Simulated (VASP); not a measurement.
## YPt3: cell size against the level of theory

Which functional gives the lattice of YPt3 as experiment finds it, and is a dearer one worth its cost? The levels: PBEsol, LDA, PBE, r2SCAN and PBEsol + D3(BJ). LASPH is on for some levels and off for others; the table marks which. The start is a cell from a database of measured crystal structures.

Program: VASP 6.6.1. Level of theory: PBEsol; plane waves and PAW (Y_sv, Pt), in the first sound run; inputs show where later runs differ. Results are calculated unless marked as measured.

## (1) Starting point

Before any relaxation, the start is as follows. Symmetry: Pm-3m, No. 221, cubic system. Conventional cell: a = 4.069 Å, b = 4.069 Å, c = 4.069 Å, α = 90.00°, β = 90.00°, γ = 90.00°. Nearest to Y lie 12 Pt at 2.88 Å. Pt has 4 Y at 2.88 Å and 8 Pt at 2.88 Å nearest. Farther neighbours are not listed.

Coordinates:

```xyz
4
Lattice="4.0690 0.0000 0.0000 0.0000 4.0690 0.0000 0.0000 0.0000 4.0690" Properties=species:S:1:pos:R:3 pbc="T T T"
Y     0.0000    0.0000    0.0000
Pt    0.0000    2.0345    2.0345
Pt    2.0345    0.0000    2.0345
Pt    2.0345    2.0345    0.0000
```

## (2) Relaxation with PBEsol

Properties are meant for the cell that this level of theory prefers, so cell and atoms are relaxed first (ISIF = 3) until forces and stress are small; EDIFFG sets the threshold. PBEsol restores the gradient expansion of exchange and is tuned for the cells of solids.

The input, INCAR:

```
SYSTEM = YPt3
PREC = Accurate
ENCUT = 520
EDIFF = 1E-06
NELM = 100
ISMEAR = -1
SIGMA = 0.05
LREAL = .FALSE.
ALGO = Normal
GGA = PS
NBANDS = 26
LORBIT = 11
LWAVE = .FALSE.
LCHARG = .FALSE.
KPAR = 2
IBRION = 2
NSW = 60
ISIF = 3
EDIFFG = -0.01
```

The input, POSCAR:

```
YPt3
1.0
    4.0690000000      0.0000000000      0.0000000000
    0.0000000000      4.0690000000      0.0000000000
    0.0000000000      0.0000000000      4.0690000000
Y Pt
1 3
Direct
    0.0000000000      0.0000000000      0.0000000000
    0.0000000000      0.5000000000      0.5000000000
    0.5000000000      0.0000000000      0.5000000000
    0.5000000000      0.5000000000      0.0000000000
```

The input, KPOINTS:

```
Automatic mesh
0
Gamma
7 7 7
0 0 0
```

Potentials, in the order of the species: Y_sv and Pt (PBE family, release 64).

The run is started by

```console
mpirun -np 2 vasp_std
```

What it wrote:

```text
[banner, memory and clock lines left out]
running    2 mpi-ranks, on    1 nodes
 distrk:  each k-point on    1 cores,    2 groups
 distr:  one band on    1 cores,    1 groups

 POSCAR found type information on POSCAR Y Pt
 POSCAR found :  2 types and       4 ions
|                                                                             |
|               ----> ADVICE to this user running VASP <----                  |
|                                                                             |
|     You enforced a specific xc type in the INCAR file but a different       |
|     [... a line on the potential file left out ...]
|     I HOPE YOU KNOW WHAT YOU ARE DOING!                                     |
|                                                                             |

 LDA part: xc-table for (Slater+PW92), standard interpolation
 POSCAR, INCAR and KPOINTS ok, starting setup
 FFT: planning ... GRIDC
 FFT: planning ... GRID_SOFT
 FFT: planning ... GRID
 WAVECAR not read
 entering main loop
       N       E                     dE             d eps       ncg     rms          rms(c)
DAV:   1     0.237102751084E+03    0.23710E+03   -0.21154E+04  1040   0.153E+03
DAV:   2    -0.234212419554E+02   -0.26052E+03   -0.25371E+03  1220   0.341E+02
DAV:   3    -0.332948092037E+02   -0.98736E+01   -0.97338E+01  1382   0.554E+01
DAV:   4    -0.335149590998E+02   -0.22015E+00   -0.21975E+00  1316   0.755E+00
DAV:   5    -0.335223029996E+02   -0.73439E-02   -0.73407E-02  1316   0.111E+00    0.536E+01
DAV:   6    -0.319299306898E+02    0.15924E+01   -0.74263E+00  1210   0.154E+01    0.222E+01
DAV:   7    -0.317345848974E+02    0.19535E+00   -0.11283E+00  1094   0.571E+00    0.145E+01
DAV:   8    -0.316733823372E+02    0.61203E-01   -0.44388E-01  1208   0.408E+00    0.174E+00
DAV:   9    -0.316690403703E+02    0.43420E-02   -0.44312E-02  1128   0.136E+00    0.473E-01
DAV:  10    -0.316671268468E+02    0.19135E-02   -0.82834E-03  1168   0.493E-01    0.210E-01
DAV:  11    -0.316671471024E+02   -0.20256E-04   -0.66745E-04  1100   0.149E-01    0.191E-01
DAV:  12    -0.316671058986E+02    0.41204E-04   -0.21576E-04  1102   0.869E-02    0.341E-02
DAV:  13    -0.316671062754E+02   -0.37688E-06   -0.12823E-05  1150   0.224E-02    0.461E-02
DAV:  14    -0.316671052649E+02    0.10106E-05   -0.13969E-06   824   0.724E-03    0.420E-03
DAV:  15    -0.316671053980E+02   -0.13313E-06   -0.37650E-07   562   0.389E-03
   1 F= -.31667105E+02 E0= -.31649984E+02  d E =-.316671E+02
 curvature:   0.00 expect dE= 0.000E+00 dE for cont linesearch  0.000E+00
 trial: gam= 0.00000 g(F)=  0.000E+00 g(S)=  0.889E-02 ort = 0.000E+00 (trialstep = 0.100E+01)
 search vector abs. value=  0.889E-02
 bond charge predicted
       N       E                     dE             d eps       ncg     rms          rms(c)
DAV:   1    -0.318119539173E+02   -0.14485E+00   -0.25374E+00  1040   0.115E+01    0.474E+00
DAV:   2    -0.316904921731E+02    0.12146E+00   -0.84083E-01  1208   0.544E+00    0.226E+00
DAV:   3    -0.316649047716E+02    0.25587E-01   -0.71724E-02  1156   0.156E+00    0.553E-01
DAV:   4    -0.316618294315E+02    0.30753E-02   -0.42807E-02  1466   0.907E-01    0.799E-01
DAV:   5    -0.316618919070E+02   -0.62476E-04   -0.15714E-03  1200   0.191E-01    0.675E-01
DAV:   6    -0.316625879800E+02   -0.69607E-03   -0.38579E-04  1236   0.123E-01    0.311E-01
DAV:   7    -0.316627551178E+02   -0.16714E-03   -0.44475E-04  1352   0.119E-01    0.495E-02
DAV:   8    -0.316627443092E+02    0.10809E-04   -0.35530E-05  1224   0.399E-02    0.244E-02
DAV:   9    -0.316627507746E+02   -0.64654E-05   -0.75754E-06  1408   0.943E-03    0.195E-02
DAV:  10    -0.316627520161E+02   -0.12416E-05   -0.14995E-06   814   0.889E-03    0.481E-03
DAV:  11    -0.316627520614E+02   -0.45305E-07   -0.10012E-07   534   0.193E-03
   2 F= -.31662752E+02 E0= -.31646056E+02  d E =0.435334E-02
 trial-energy change:    0.004353  1 .order    0.004473   -0.008887    0.017832
 step:   0.3386(harm=  0.3326)  dis= 0.00000  next Energy=   -31.668615 (dE=-0.151E-02)
 bond charge predicted
       N       E                     dE             d eps       ncg     rms          rms(c)
DAV:   1    -0.317322583698E+02   -0.69506E-01   -0.11420E+00  1040   0.763E+00    0.286E+00
DAV:   2    -0.316809342676E+02    0.51324E-01   -0.41622E-01  1228   0.358E+00    0.156E+00
DAV:   3    -0.316696533596E+02    0.11281E-01   -0.33210E-02  1186   0.106E+00    0.436E-01
DAV:   4    -0.316680728905E+02    0.15805E-02   -0.15629E-02  1444   0.561E-01    0.455E-01
DAV:   5    -0.316683834222E+02   -0.31053E-03   -0.98127E-04  1164   0.191E-01    0.248E-01
DAV:   6    -0.316686094934E+02   -0.22607E-03   -0.78278E-04  1658   0.113E-01    0.646E-02
DAV:   7    -0.316686054612E+02    0.40322E-05   -0.27549E-05  1188   0.316E-02    0.309E-02
DAV:   8    -0.316686127388E+02   -0.72777E-05   -0.12724E-05  1500   0.176E-02    0.186E-02
DAV:   9    -0.316686122919E+02    0.44695E-06   -0.11655E-06   760   0.658E-03
   3 F= -.31668612E+02 E0= -.31651633E+02  d E =-.150689E-02
 curvature:  -0.17 expect dE=-0.863E-08 dE for cont linesearch -0.863E-08
 trial: gam=-0.00241 g(F)=  0.539E-65 g(S)=  0.519E-07 ort = 0.215E-04 (trialstep = 0.868E+00)
 search vector abs. value=  0.100E-09
 reached required accuracy - stopping structural energy minimisation
```

Run time: 41 s. Hardware: 2 MPI ranks of AMD EPYC 7R43, shared host; peak memory 0.32 GiB; 79 s of CPU time.

Lines that name or quote the potential files are left out of all logs, and their timing lines are given in words.

OUTCAR, selected parts (step 2):

```text
ion  position               nearest neighbor table
   1  0.000  0.000  0.000-   2 2.88   3 2.88   4 2.88   2 2.88   3 2.88   2 2.88   4 2.88   2 2.88
                             3 2.88   4 2.88   3 2.88   4 2.88
   2  0.000  0.500  0.500-   1 2.88   3 2.88   4 2.88   1 2.88   4 2.88   1 2.88   3 2.88   1 2.88
                             3 2.88   4 2.88   4 2.88   3 2.88
   3  0.500  0.000  0.500-   1 2.88   2 2.88   4 2.88   1 2.88   4 2.88   2 2.88   4 2.88   4 2.88
                             1 2.88   2 2.88   1 2.88   2 2.88
   4  0.500  0.500  0.000-   1 2.88   2 2.88   3 2.88   2 2.88   3 2.88   1 2.88   3 2.88   3 2.88
                             1 2.88   2 2.88   2 2.88   1 2.88

  LATTYP: Found a simple cubic cell.
 ALAT       =     4.0690000000

 Subroutine GETGRP returns: Found 48 space group operations
 (whereof 48 operations were pure point group operations)

The static configuration has the point symmetry O_h .

 Found     20 irreducible k-points:

   k-points           NKPTS =     20   k-points in BZ     NKDIM =     20   number of bands    NBANDS=     26

   dimension x,y,z NGX =    30 NGY =   30 NGZ =   30
   dimension x,y,z NGXF=    60 NGYF=   60 NGZF=   60

   ENCUT  =  520.0 eV  38.22 Ry    6.18 a.u.   7.57  7.57  7.57*2*pi/ulx,y,z

   NELECT =      41.0000    total number of electrons

 k-points in reciprocal lattice and weights: Automatic mesh
   0.00000000  0.00000000  0.00000000       0.003
   0.14285714  0.00000000  0.00000000       0.017
   0.28571429  0.00000000  0.00000000       0.017
   0.42857143  0.00000000  0.00000000       0.017
   0.14285714  0.14285714  0.00000000       0.035
   0.28571429  0.14285714  0.00000000       0.070
   0.42857143  0.14285714  0.00000000       0.070
   0.28571429  0.28571429  0.00000000       0.035
   0.42857143  0.28571429  0.00000000       0.070
[...]
0.42857143  0.42857143  0.28571429       0.070
   0.42857143  0.42857143  0.42857143       0.023

 average (electrostatic) potential at core
       1 -30.2740       2 -64.8127       3 -64.8127       4 -64.8127

 E-fermi :   8.6253

 k-point     1 :       0.0000    0.0000    0.0000
  band No.  band energies     occupation
    ...
     13       6.0334      2.00000
     14       6.0334      2.00000
     15       7.6844      2.00000
     16       7.6844      2.00000
     17       8.5753      1.46263
     18       9.0467      0.00044
     19       9.0467      0.00044
     20       9.0467      0.00044
     21      11.5280      0.00000
     22      11.5280      0.00000
    ...

 k-point     2 :       0.1429    0.0000    0.0000
  band No.  band energies     occupation
    ...
     15       7.5035      2.00000
     16       7.6962      2.00000
     17       8.3490      1.99207
     18       8.3490      1.99207
     19       8.3700      1.98795
     20       9.0474      0.00043
     21       9.9759      0.00000
     22      11.7997      0.00000
     23      11.7997      0.00000
     24      12.6684      0.00000
    ...

 k-point     3 :       0.2857    0.0000    0.0000
  band No.  band energies     occupation
    ...
     16       7.1820      2.00000
     17       7.1820      2.00000
     18       7.5622      2.00000
     19       7.9147      2.00000
     20       7.9333      2.00000
     21       9.0487      0.00042
     22      11.5446      0.00000
     23      11.5446      0.00000
     24      12.4289      0.00000
     25      13.4497      0.00000
    ...

  Total       -0.0011975     -0.0011975     -0.0011975      0.0000000      0.0000000      0.0000000
  in kB       -0.0286522     -0.0286522     -0.0286522      0.0000000      0.0000000      0.0000000
  external PRESSURE =      -0.0286522 kB  Pullay stress =       0.0000000 kB

  energy-cutoff  :      520.00
  volume of cell :       66.96
      direct lattice vectors                 reciprocal lattice vectors
     4.060764527  0.000000000  0.000000000     0.246259046 -0.000000000  0.000000000
     0.000000000  4.060764527 -0.000000000     0.000000000  0.246259046 -0.000000000
    -0.000000000  0.000000000  4.060764527    -0.000000000  0.000000000  0.246259046

 POSITION                                       TOTAL-FORCE (eV/Angst)
 -----------------------------------------------------------------------------------
      0.00000      0.00000      0.00000        -0.000000     -0.000000      0.000000
      0.00000      2.03038      2.03038         0.000000      0.000000      0.000000
      2.03038      0.00000      2.03038        -0.000000      0.000000      0.000000
      2.03038      2.03038      0.00000        -0.000000     -0.000000      0.000000
 -----------------------------------------------------------------------------------
    total drift:                                0.000000      0.000000     -0.000000

  FREE ENERGIE OF THE ION-ELECTRON SYSTEM (eV)
  ---------------------------------------------------
  free  energy   TOTEN  =       -31.6686122919 eV

  energy  without entropy=      -31.6346529197  energy(sigma->0) =      -31.65163261

 reached required accuracy - stopping structural energy minimisation

 total charge
# of ion       s       p       d       f       tot
--------------------------------------------------
    1        2.268   6.542   1.230   0.115  10.156
    2        0.684   0.521   8.092   0.000   9.297
    3        0.684   0.521   8.092   0.000   9.297
    4        0.684   0.521   8.092   0.000   9.297
--------------------------------------------------
tot          4.320   8.106  25.507   0.115  38.047

[... 3 further parts left out ...]
```

CONTCAR:

```
YPt3
   1.00000000000000
     4.0607645272552153    0.0000000000000000    0.0000000000000000
     0.0000000000000000    4.0607645272552153   -0.0000000000000000
    -0.0000000000000000    0.0000000000000000    4.0607645272552153
  Y               Pt
     1     3
Direct
     0.0000000000000000    0.0000000000000000    0.0000000000000000
     0.0000000000000000    0.5000000000000000    0.5000000000000000
     0.5000000000000000    0.0000000000000000    0.5000000000000000
     0.5000000000000000    0.5000000000000000    0.0000000000000000
```

This run has no spin polarisation. Its electron count is odd, so without a moment it is a metal by construction. The k-mesh is coarse for a metal. The PAW data sets were made with PBE, which is usual practice but a small mismatch for other functionals. The run keeps the 48 symmetry operations of its start, so it cannot find a distortion of lower symmetry.

Relaxation path:

```tsv
step	energy less that of the first step (eV)	largest force (eV/Å)	pressure (GPa)	volume (Å³)
1	0.0000	0.0000	-1.18	67.37
2	0.0044	0.0000	2.41	66.17
3	-0.0015	0.0000	0.00	66.96
```

```tsv
conventional cell, symmetrised	before	after	change
a (Å)	4.069	4.061	-0.2 %
b (Å)	4.069	4.061	-0.2 %
c (Å)	4.069	4.061	-0.2 %
volume (Å³/atom)	16.84	16.74	-0.6 %
```

Final coordinates:

```
Y Pt
1.0
     4.06076    0.00000    0.00000
     0.00000    4.06076    0.00000
     0.00000    0.00000    4.06076
Y Pt
1 3
Direct
  0.00000 0.00000 0.00000
  0.00000 0.50000 0.50000
  0.50000 0.00000 0.50000
  0.50000 0.50000 0.00000
```

Numbers from this step:

- electrons: 41
- bands: 26
- irreducible k-points: 20
- symmetry operations: 48
- free energy (TOTEN): -31.67 eV
- energy at zero smearing: -31.65 eV
- Fermi energy: 8.625 eV
- pressure: -0.002865 GPa
- metallic: yes
- SCF cycles over all ionic steps: 35

It ends with forces that vanish by symmetry and a pressure of 0.00 GPa. The volume lies -0.6 % from that of the database's start, which holds the thermal and zero-point expansion of its experiment. The conventional cell has a = 4.061 Å.

(Part 1 of 3 ends here.)

[Lines on the potential files, build, host, timing and source positions are cut from VASP's logs without a mark.]

[Logs are printed without paths, hosts, clocks, repeated set-up lines and the standing remarks that a program may print on its own settings, such as how far it seeks lower states.]

[Hosts, paths, dates, database ids (printed as entryN), source tags and the programs' standing remarks are cut or masked in the printed files.]

[A measured line is paired with the nearest computed mode of its activity, which favours agreement.]

[In band tables of VASP the shares of atoms and orbitals are scaled to a sum of 1 inside the atoms' spheres.]
